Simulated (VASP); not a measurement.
# CrBr2: equation of state with PBEsol

CrBr2:

```
Br Cr
1.0
     3.74467   -1.83106    0.00000
     3.74467    1.83106    0.00000
    -0.72685    0.00000    6.46595
Br Cr
2 1
Direct
  0.35423 0.35423 0.76677
  0.64577 0.64577 0.23323
  0.00000 0.00000 0.00000
```

The cell is a database's computed one.

* Program: VASP 6.6.1
* Task: equation of state
* Functional: PBEsol
* Potentials or basis: VASP PAW PBE potentials, release 64 (Br, Cr_pv)
* Cutoff: 520 eV
* k mesh: 8 × 8 × 4
* Occupations: fermi-dirac, width 0.05 eV
* Spin: collinear spin, ferromagnetic start
* Starting moments: [0.0, 0.0, 3.0] μB

| Property | Result |
| --- | --- |
| Equilibrium volume | 27.77 Å³/atom (rough: see the caveat) |
| Bulk modulus at fixed shape and positions | 43 GPa (rough) |

Energy against volume, from the lowest point:
```csv
volume (Å³/atom),energy (meV/atom)
27.783,0.00
28.374,1.67
28.966,6.33
29.557,13.65
30.148,23.32
30.739,35.07
31.330,48.68
```

All runs of the series together: 30 min on 1 thread of Intel(R) Xeon(R) Platinum 8488C (Sapphire Rapids) (shared host).

Caveat: the minimum lies near or beyond the end of the volumes run; the cell was scaled at fixed shape and fractional positions, which overstates the stiffness of a crystal with free parameters, most of all of layers and chains; the PAW data sets were made with another functional, which shifts forces and pressure a little; this functional lacks dispersion, which binds the layers, so the pressure and a relaxed spacing across them are unreliable.
